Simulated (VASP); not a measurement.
# ScZn (Pm-3m) in VASP: elastic constants with PBEsol

Aim: the elastic constants of ScZn with PBEsol.

All numbers are computed with VASP 6.6.1; they aren't measurements. Logs are shortened: lines on timing, memory, paths and dates and some standing lists are left out, and cuts for length are marked.

## Step 1: The cell of the first run

It takes space group Pm-3m (No. 221, cubic). The conventional cell has a = 3.276 Å, b = 3.276 Å, c = 3.276 Å, α = 90.00°, β = 90.00°, γ = 90.00°. Within 3.7 Å of Sc (site symmetry m-3m) lie 8 Zn at 2.84 Å and 6 Sc at 3.28 Å. Within 3.7 Å of Zn (site symmetry m-3m) lie 8 Sc at 2.84 Å and 6 Zn at 3.28 Å.

## Step 2: Elastic constants, PBEsol

Contents of INCAR:

```
SYSTEM = ScZn
PREC = Accurate ; ENCUT = 600
EDIFF = 1E-8 ; ISMEAR = -1
SIGMA = 0.1 ; LREAL = .False.
LASPH = .True. ; NELM = 60
ALGO = Normal ; ISIF = 3
LWAVE = .False. ; LCHARG = .True.
GGA = PS ; IBRION = 6
NFREE = 2 ; POTIM = 0.015
NSW = 1
```

Contents of KPOINTS:

```
regular mesh
0
Gamma
  14 14 14
  0 0 0
```

Contents of POSCAR:

```
ScZn
1.0
    3.2764031509      0.0000000000      0.0000000000
    0.0000000000      3.2764031509      0.0000000000
    0.0000000000      0.0000000000      3.2764031509
Sc Zn
1 1
Direct
    0.0000000000      0.0000000000      0.0000000000
    0.5000000000      0.5000000000      0.5000000000
```

Potentials or basis: VASP PAW PBE potentials, release 64 (Sc_sv, Zn).

Command:

```bash
> cat potpaw_PBE.64/Sc_sv/POTCAR potpaw_PBE.64/Zn/POTCAR > POTCAR
> mpirun -np 1 vasp_std > vasp.out
```

OUTCAR:

```text
SYSTEM = ScZn
   PREC = Accurate
   ENCUT = 600
   EDIFF = 1E-8
   ISMEAR = -1
   LREAL = .False.
   LASPH = .True.
   NELM = 60
   ISIF = 3
   GGA = PS
   IBRION = 6
   NFREE = 2
   POTIM = 0.015
   NSW = 1

 ion  position               nearest neighbor table
   1  0.000  0.000  0.000-   2 2.84   2 2.84   2 2.84   2 2.84   2 2.84   2 2.84   2 2.84   2 2.84

   2  0.500  0.500  0.500-   1 2.84   1 2.84   1 2.84   1 2.84   1 2.84   1 2.84   1 2.84   1 2.84

  LATTYP: Found a simple cubic cell.
 ALAT       =     3.2764031509

  Lattice vectors:

 A1 = (   3.2764031509,   0.0000000000,   0.0000000000)
 A2 = (   0.0000000000,   3.2764031509,   0.0000000000)
 A3 = (   0.0000000000,   0.0000000000,   3.2764031509)

Analysis of symmetry for initial positions (statically):
=====================================================================
 Subroutine PRICEL returns:
 Original cell was already a primitive cell.

 Routine SETGRP: Setting up the symmetry group for a
 simple cubic supercell.

 Subroutine GETGRP returns: Found 48 space group operations
 (whereof 48 operations were pure point group operations)
 out of a pool of 48 trial point group operations.

The static configuration has the point symmetry O_h .

Analysis of symmetry for dynamics (positions and initial velocities):
=====================================================================
 Subroutine PRICEL returns:
 Original cell was already a primitive cell.

 Routine SETGRP: Setting up the symmetry group for a
 simple cubic supercell.

 Subroutine GETGRP returns: Found 48 space group operations
 (whereof 48 operations were pure point group operations)
 out of a pool of 48 trial point group operations.

The dynamic configuration has the point symmetry O_h .

 Subroutine INISYM returns: Found 48 space group operations
 (whereof 48 operations are pure point group operations),
 and found     1 'primitive' translations

[... 766 lines left out ...]
      9      -3.0312      2.00000
     10      -1.3865      2.00000
     11       2.3071      2.00000
     12       4.1773      0.15241
     13       5.0317      0.00003
     14       5.7432      0.00000
     15       6.7016      0.00000

 [... further k-points ...]

------------------------ aborting loop because EDIFF is reached ----------------------------------------

  FORCE on cell =-STRESS in cart. coord.  units (eV):
  Direction    XX          YY          ZZ          XY          YZ          ZX
  --------------------------------------------------------------------------------------
  -------------------------------------------------------------------------------------
  Total        0.4907879      0.4918578      0.4918578      0.0000000      0.0000000      0.0000000
  in kB       22.3569448     22.4056787     22.4056787      0.0000000      0.0000000      0.0000000
  external PRESSURE =      22.3894341 kB  Pullay stress =       0.0000000 kB
[... 17 lines left out ...]
  FREE ENERGIE OF THE ION-ELECTRON SYSTEM (eV)
  ---------------------------------------------------
  free  energy   TOTEN  =        -8.9858874578 eV

  energy  without entropy=       -8.9266258964  energy(sigma->0) =       -8.95625668

 INTERNAL STRAIN TENSORS FROM STRAINED CELLS
 ============================================

 INTERNAL STRAIN TENSOR FOR ION    1 for displacements in x,y,z  (eV/Angst):
          X           Y           Z          XY          YZ          ZX
  --------------------------------------------------------------------------------
  x     0.00000     0.00000     0.00000     0.00000     0.00000     0.00000
  y     0.00000     0.00000     0.00000     0.00000     0.00000     0.00000
  z     0.00000     0.00000     0.00000     0.00000     0.00000     0.00000

 INTERNAL STRAIN TENSORS FROM DISPLACED ATOMS
 ============================================

 INTERNAL STRAIN TENSOR FOR ION    1 for displacements in x,y,z  (eV/Angst):
          X           Y           Z          XY          YZ          ZX
  --------------------------------------------------------------------------------
  x     0.00000     0.00000     0.00000     0.00000     0.00000     0.00000
  y     0.00000     0.00000     0.00000     0.00000     0.00000     0.00000
  z     0.00000     0.00000     0.00000     0.00000     0.00000     0.00000

 INTERNAL STRAIN TENSOR FOR ION    2 for displacements in x,y,z  (eV/Angst):
          X           Y           Z          XY          YZ          ZX
  --------------------------------------------------------------------------------
  x     0.00000     0.00000     0.00000     0.00000     0.00000     0.00000
  y     0.00000     0.00000     0.00000     0.00000     0.00000     0.00000
  z     0.00000     0.00000     0.00000     0.00000     0.00000     0.00000

 Eigenvectors and eigenvalues of the dynamical matrix
 ----------------------------------------------------

   1 f  =    6.350178 THz    39.899348 2PiTHz  211.819151 cm-1    26.262216 meV
             X         Y         Z           dx          dy          dz
      0.000000  0.000000  0.000000     0.000000   -0.000000    0.768591
      1.638202  1.638202  1.638202     0.000000   -0.000000   -0.639740
[... 21 lines left out ...]
   6 f/i=    0.012002 THz     0.075409 2PiTHz    0.400335 cm-1     0.049635 meV
             X         Y         Z           dx          dy          dz
      0.000000  0.000000  0.000000    -0.000000   -0.639587    0.013985
      1.638202  1.638202  1.638202    -0.000000   -0.768408    0.016802

--------------------------------------------------------------------------------------------------------

 ELASTIC MODULI CONTR FROM IONIC RELAXATION (kBar)
 Direction    XX          YY          ZZ          XY          YZ          ZX
 --------------------------------------------------------------------------------
 XX           0.0000      0.0000      0.0000      0.0000      0.0000      0.0000
 YY           0.0000      0.0000      0.0000      0.0000      0.0000      0.0000
 ZZ           0.0000      0.0000      0.0000      0.0000      0.0000      0.0000
 XY           0.0000      0.0000      0.0000      0.0000      0.0000      0.0000
 YZ           0.0000      0.0000      0.0000      0.0000      0.0000      0.0000
 ZX           0.0000      0.0000      0.0000      0.0000      0.0000      0.0000
 --------------------------------------------------------------------------------

 TOTAL ELASTIC MODULI (kBar)
 Direction    XX          YY          ZZ          XY          YZ          ZX
 --------------------------------------------------------------------------------
 XX        1245.3551    731.0501    731.0501     -0.0000      0.0000      0.0000
 YY         731.0501   1245.3551    731.0501     -0.0000     -0.0000      0.0000
 ZZ         731.0501    731.0501   1245.3551     -0.0000     -0.0000     -0.0000
 XY          -0.0000     -0.0000     -0.0000    780.0899      0.0000      0.0000
 YZ           0.0000     -0.0000     -0.0000      0.0000    780.0899      0.0000
 ZX           0.0000      0.0000     -0.0000      0.0000      0.0000    780.0899
 --------------------------------------------------------------------------------
```

It took 88 min on 1 thread of Intel Xeon 8259CL, shared host; peak memory 0.96 GiB.

Results:

| Quantity | Value |
| --- | --- |
| Elastic constants C11, C12, C44 | 127, 75, 78 GPa |
| Voigt bulk modulus | 92 GPa |
| Highest phonon frequency at Γ | 212 cm⁻¹ |

Phonon frequencies in cm⁻¹ (negative: imaginary):
```tsv
q point	frequencies
(0.000, 0.000, 0.000)	0 0 0 212 212 212
```

Elastic tensor in Voigt notation (GPa, in the Cartesian axes of the cell as first typed):
```
127  75  75   0   0   0
 75 127  75   0   0   0
 75  75 127   0   0   0
  0   0   0  78   0   0
  0   0   0   0  78   0
  0   0   0   0   0  78
```

Clamped-ion elastic tensor (GPa):
```
127  75  75   0   0   0
 75 127  75   0   0   0
 75  75 127   0   0   0
  0   0   0  78   0   0
  0   0   0   0  78   0
  0   0   0   0   0  78
```

Note on the elastic constants: the cell is under a pressure of 2.2 GPa, the mean of the first three numbers on the first "in kB" line of OUTCAR. That line isn't among those quoted here. With IBRION = 6, VASP's tables follow a convention in which the nine constants of the upper-left block (C11, C12, …, C33) lack the cell's pressure, while stability, moduli and sound speeds follow from the slopes of stress against strain, which include it. So 2.2 GPa was added to those nine, and the others, such as C44, are unchanged. That makes C11 127 GPa in place of 125, and the Voigt bulk modulus 92 GPa in place of 90. The table in the OUTCAR excerpt is as VASP printed it.

Caveat: the cell is under stress, which shifts elastic constants; the PAW data sets were made with another functional, which shifts forces and pressure a little.
